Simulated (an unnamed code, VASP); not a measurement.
# SrB6 in two plane-wave programs

Aim: how closely do two programs agree when they are given the same cell, functional and k mesh? The cell comes out of the VASP series on this material, whose earlier steps may have relaxed, scaled or displaced it; both programs get it as it stands.

Calculated with the unnamed code; plane waves, with VASP 6.6.1 beside it; relaxation of cell and atoms at LDA.

**1. The structure**

The structure is cubic, space group Pm-3m (No. 221). Conventional cell: a = 4.139 Å, b = 4.139 Å, c = 4.139 Å, α = 90.00°, β = 90.00°, γ = 90.00°. Sr has 24 B at 3.04 Å nearest. Nearest to B lie 6 B at 1.68 to 2.46 Å and 4 Sr at 3.04 Å. Farther neighbours are not listed.

**2. VASP: relaxation of cell and atoms, LDA**

The relaxed volume is the usual yardstick between codes: its relative difference is about their pressure difference at one cell divided by the bulk modulus.

Lines of VASP's logs that name or quote its potential files are left out.

File INCAR:

```
SYSTEM = SrB6
PREC = Accurate
ENCUT = 450
EDIFF = 1E-06
NELM = 100
ISMEAR = 0
SIGMA = 0.03
LREAL = .FALSE.
ALGO = Normal
GGA = CA
NBANDS = 21
LORBIT = 11
LWAVE = .FALSE.
LCHARG = .FALSE.
KPAR = 8
IBRION = 2
NSW = 50
ISIF = 3
EDIFFG = -0.006
```

File POSCAR:

```
SrB6
1.0
    4.1385446671      0.0000000000      0.0000000000
    0.0000000000      4.1385446671      0.0000000000
    0.0000000000      0.0000000000      4.1385446671
Sr B
1 6
Direct
    0.0000000000      0.0000000000      0.0000000000
    0.7971811529      0.5000000000      0.5000000000
    0.5000000000      0.7971811529      0.5000000000
    0.5000000000      0.2028188471      0.5000000000
    0.5000000000      0.5000000000      0.2028188471
    0.5000000000      0.5000000000      0.7971811529
    0.2028188471      0.5000000000      0.5000000000
```

File KPOINTS:

```
Automatic mesh
0
Gamma
6 6 6
0 0 0
```

The projector-augmented-wave data sets are Sr_sv and B (LDA family, release 64).

On the command line:

```bash
$ mpirun -np 8 vasp_std
```

Numbers of over 12 decimals in the logs are rounded to 6 here.

The log of the run:

```text
[banner, memory and clock lines left out]
running    8 mpi-ranks, on    1 nodes
 distrk:  each k-point on    1 cores,    8 groups
 distr:  one band on    1 cores,    1 groups

 POSCAR found type information on POSCAR SrB
 POSCAR found :  2 types and       7 ions
|                                                                             |
|           W    W    AA    RRRRR   N    N  II  N    N   GGGG   !!!           |
|           W    W   A  A   R    R  NN   N  II  NN   N  G    G  !!!           |
|           W    W  A    A  R    R  N N  N  II  N N  N  G       !!!           |
|           W WW W  AAAAAA  RRRRR   N  N N  II  N  N N  G  GGG   !            |
|           WW  WW  A    A  R   R   N   NN  II  N   NN  G    G                |
|           W    W  A    A  R    R  N    N  II  N    N   GGGG   !!!           |
|                                                                             |
|     For optimal performance we recommend to set                             |
|       NCORE = 2 up to number-of-cores-per-socket                            |
|     NCORE specifies how many cores store one orbital (NPAR=cpu/NCORE).      |
|     This setting can greatly improve the performance of VASP for DFT.       |
|     The default, NCORE=1 might be grossly inefficient on modern             |
|     multi-core architectures or massively parallel machines. Do your        |
|     Unfortunately you need to use the default for GW and RPA                |
|     calculations (for HF NCORE is supported but not extensively tested      |
|     yet).                                                                   |
|                                                                             |

 LDA part: xc-table for (Slater(with rela. corr.)+CA(PZ))
 , standard interpolation
 POSCAR, INCAR and KPOINTS ok, starting setup
 FFT: planning ... GRIDC
 FFT: planning ... GRID_SOFT
 FFT: planning ... GRID
 WAVECAR not read
 entering main loop
       N       E                     dE             d eps       ncg     rms          rms(c)
DAV:   1     0.808388795950E+02    0.80839E+02   -0.12703E+04   840   0.112E+03
DAV:   2    -0.507501492169E+02   -0.13159E+03   -0.12623E+03  1092   0.229E+02
DAV:   3    -0.554144269216E+02   -0.46643E+01   -0.46507E+01  1360   0.397E+01
DAV:   4    -0.554721766110E+02   -0.57750E-01   -0.57687E-01  1163   0.357E+00
DAV:   5    -0.554735331215E+02   -0.13565E-02   -0.13564E-02  1191   0.467E-01    0.141E+01
DAV:   6    -0.507585043997E+02    0.47150E+01   -0.63542E+00  1064   0.136E+01    0.113E+01
DAV:   7    -0.499296555178E+02    0.82885E+00   -0.50159E+00  1147   0.113E+01    0.763E+00
DAV:   8    -0.499926316248E+02   -0.62976E-01   -0.11292E+00  1049   0.569E+00    0.141E+00
DAV:   9    -0.499244370499E+02    0.68195E-01   -0.38266E-01  1078   0.316E+00    0.822E-01
DAV:  10    -0.499231682692E+02    0.12688E-02   -0.25067E-02  1105   0.846E-01    0.438E-01
DAV:  11    -0.499229160514E+02    0.25222E-03   -0.10569E-03  1112   0.182E-01    0.128E-01
DAV:  12    -0.499228292556E+02    0.86796E-04   -0.50186E-04  1092   0.114E-01    0.658E-02
DAV:  13    -0.499228275648E+02    0.16908E-05   -0.57508E-05  1114   0.413E-02    0.175E-02
DAV:  14    -0.499228278128E+02   -0.24795E-06   -0.15612E-06   881   0.681E-03
   1 F= -.49922828E+02 E0= -.49922816E+02  d E =-.499228E+02
 curvature:   0.00 expect dE= 0.000E+00 dE for cont linesearch  0.000E+00
 trial: gam= 0.00000 g(F)=  0.497E-06 g(S)=  0.307E-07 ort = 0.000E+00 (trialstep = 0.100E+01)
 search vector abs. value=  0.528E-06
 reached required accuracy - stopping structural energy minimisation
```

From OUTCAR (step 2):

```text
ion  position               nearest neighbor table
   1  0.000  0.000  0.000-   2 3.04   3 3.04   4 3.04   7 3.04   2 3.04   3 3.04   4 3.04   7 3.04
                             2 3.04   7 3.04   2 3.04   7 3.04   3 3.04   4 3.04   3 3.04   4 3.04
   2  0.797  0.500  0.500-   7 1.68   4 1.74   5 1.74   6 1.74   3 1.74   1 3.04   1 3.04   1 3.04
                             1 3.04
   3  0.500  0.797  0.500-   4 1.68   2 1.74   5 1.74   6 1.74   7 1.74   1 3.04   1 3.04   1 3.04
                             1 3.04
   4  0.500  0.203  0.500-   3 1.68   2 1.74   5 1.74   6 1.74   7 1.74   1 3.04   1 3.04   1 3.04
                             1 3.04
   5  0.500  0.500  0.203-   6 1.68   3 1.74   4 1.74   2 1.74   7 1.74   1 3.04   1 3.04   1 3.04
                             1 3.04
   6  0.500  0.500  0.797-   5 1.68   3 1.74   4 1.74   2 1.74   7 1.74   1 3.04   1 3.04   1 3.04
                             1 3.04
   7  0.203  0.500  0.500-   2 1.68   3 1.74   4 1.74   5 1.74   6 1.74   1 3.04   1 3.04   1 3.04
                             1 3.04

  LATTYP: Found a simple cubic cell.
 ALAT       =     4.1385446671

 Subroutine GETGRP returns: Found 48 space group operations
 (whereof 48 operations were pure point group operations)

The static configuration has the point symmetry O_h .

 Found     20 irreducible k-points:

   k-points           NKPTS =     20   k-points in BZ     NKDIM =     20   number of bands    NBANDS=     21

   dimension x,y,z NGX =    30 NGY =   30 NGZ =   30
   dimension x,y,z NGXF=    60 NGYF=   60 NGZF=   60

   ENCUT  =  450.0 eV  33.07 Ry    5.75 a.u.   7.16  7.16  7.16*2*pi/ulx,y,z

   NELECT =      28.0000    total number of electrons

 k-points in reciprocal lattice and weights: Automatic mesh
   0.00000000  0.00000000  0.00000000       0.005
   0.16666667  0.00000000  0.00000000       0.028
   0.33333333  0.00000000  0.00000000       0.028
   0.50000000  0.00000000  0.00000000       0.014
   0.16666667  0.16666667  0.00000000       0.056
   0.33333333  0.16666667  0.00000000       0.111
   0.50000000  0.16666667  0.00000000       0.056
   0.33333333  0.33333333  0.00000000       0.056
   0.50000000  0.33333333  0.00000000       0.056
[...]
0.50000000  0.50000000  0.33333333       0.028
   0.50000000  0.50000000  0.50000000       0.005

 average (electrostatic) potential at core
       1 -35.5248       2 -31.7367       3 -31.7367       4 -31.7367       5 -31.7367
       6 -31.7367       7 -31.7367

 E-fermi :   4.6227

 k-point     1 :       0.0000    0.0000    0.0000
  band No.  band energies     occupation
    ...
     10      -0.5383      2.00000
     11      -0.5383      2.00000
     12       4.2818      2.00000
     13       4.2818      2.00000
     14       4.2818      2.00000
     15       7.4442      0.00000
     16       7.4442      0.00000
     17       7.4442      0.00000
     18       8.6527      0.00000
     19       8.6527      0.00000
    ...

 k-point     2 :       0.1667    0.0000    0.0000
  band No.  band energies     occupation
    ...
     10      -0.4364      2.00000
     11       0.5869      2.00000
     12       3.6517      2.00000
     13       3.6517      2.00000
     14       4.3700      2.00000
     15       6.1478      0.00000
     16       8.1508      0.00000
     17       8.1508      0.00000
     18       8.9436      0.00000
     19      10.2040      0.00000
    ...

 k-point     3 :       0.3333    0.0000    0.0000
  band No.  band energies     occupation
    ...
     10      -0.2029      2.00000
     11       2.1739      2.00000
     12       2.8094      2.00000
     13       2.8094      2.00000
     14       4.5653      1.99315
     15       4.8847      0.00000
     16       8.4055      0.00000
     17       8.4055      0.00000
     18       9.3537      0.00000
     19      10.0734      0.00000
    ...

  Total       -0.0012192     -0.0012192     -0.0012192      0.0000000     -0.0000000     -0.0000000
  in kB       -0.0275567     -0.0275567     -0.0275567      0.0000000     -0.0000000     -0.0000000
  external PRESSURE =      -0.0275567 kB  Pullay stress =       0.0000000 kB

  energy-cutoff  :      450.00
  volume of cell :       70.88
      direct lattice vectors                 reciprocal lattice vectors
     4.138544667  0.000000000  0.000000000     0.241630834  0.000000000  0.000000000
     0.000000000  4.138544667  0.000000000     0.000000000  0.241630834  0.000000000
     0.000000000  0.000000000  4.138544667     0.000000000  0.000000000  0.241630834

 POSITION                                       TOTAL-FORCE (eV/Angst)
 -----------------------------------------------------------------------------------
      0.00000      0.00000      0.00000         0.000000     -0.000000      0.000000
      3.29917      2.06927      2.06927         0.001311     -0.000000      0.000000
      2.06927      3.29917      2.06927        -0.000000      0.001311      0.000000
      2.06927      0.83937      2.06927         0.000000     -0.001311     -0.000000
      2.06927      2.06927      0.83937         0.000000      0.000000     -0.001311
      2.06927      2.06927      3.29917        -0.000000     -0.000000      0.001311
      0.83937      2.06927      2.06927        -0.001311     -0.000000     -0.000000
 -----------------------------------------------------------------------------------
    total drift:                                0.000000      0.000000      0.000000

  FREE ENERGIE OF THE ION-ELECTRON SYSTEM (eV)
  ---------------------------------------------------
  free  energy   TOTEN  =       -49.9228278128 eV

  energy  without entropy=      -49.9228043990  energy(sigma->0) =      -49.92281611

 reached required accuracy - stopping structural energy minimisation

 total charge
# of ion       s       p       d       tot
------------------------------------------
    1        1.999   5.780   0.242   8.021
    2        0.697   1.390   0.000   2.088
    3        0.697   1.390   0.000   2.088
    4        0.697   1.390   0.000   2.088
    5        0.697   1.390   0.000   2.088
    6        0.697   1.390   0.000   2.088
    7        0.697   1.390   0.000   2.088
--------------------------------------------------
tot          6.183  14.121   0.242  20.546

[... 3 further parts left out ...]
```

CONTCAR:

```
SrB6
   1.00000000000000
     4.1385446670999997    0.0000000000000000    0.0000000000000000
     0.0000000000000000    4.1385446670999997    0.0000000000000000
     0.0000000000000000    0.0000000000000000    4.1385446670999997
  Sr              B
     1     6
Direct
     0.0000000000000000    0.0000000000000000    0.0000000000000000
     0.7971811529000021    0.5000000000000000    0.5000000000000000
     0.5000000000000000    0.7971811529000021    0.5000000000000000
     0.5000000000000000    0.2028188470999979    0.5000000000000000
     0.5000000000000000    0.5000000000000000    0.2028188470999979
     0.5000000000000000    0.5000000000000000    0.7971811529000021
     0.2028188470999979    0.5000000000000000    0.5000000000000000
```

The gap is read on the k-mesh alone, so it is an upper bound where the band edges lie off the mesh. The run keeps the 48 symmetry operations of its start, so it cannot find a distortion of lower symmetry.

(Continued in part 2 of 2.)

[Lines on the potential files, build, host, timing and source positions are cut from VASP's logs without a mark.]

[Logs are printed without paths, hosts, clocks, repeated set-up lines and the standing remarks that a program may print on its own settings, such as how far it seeks lower states.]

[Hosts, paths, dates, database ids (printed as entryN), source tags and the programs' standing remarks are cut or masked in the printed files.]
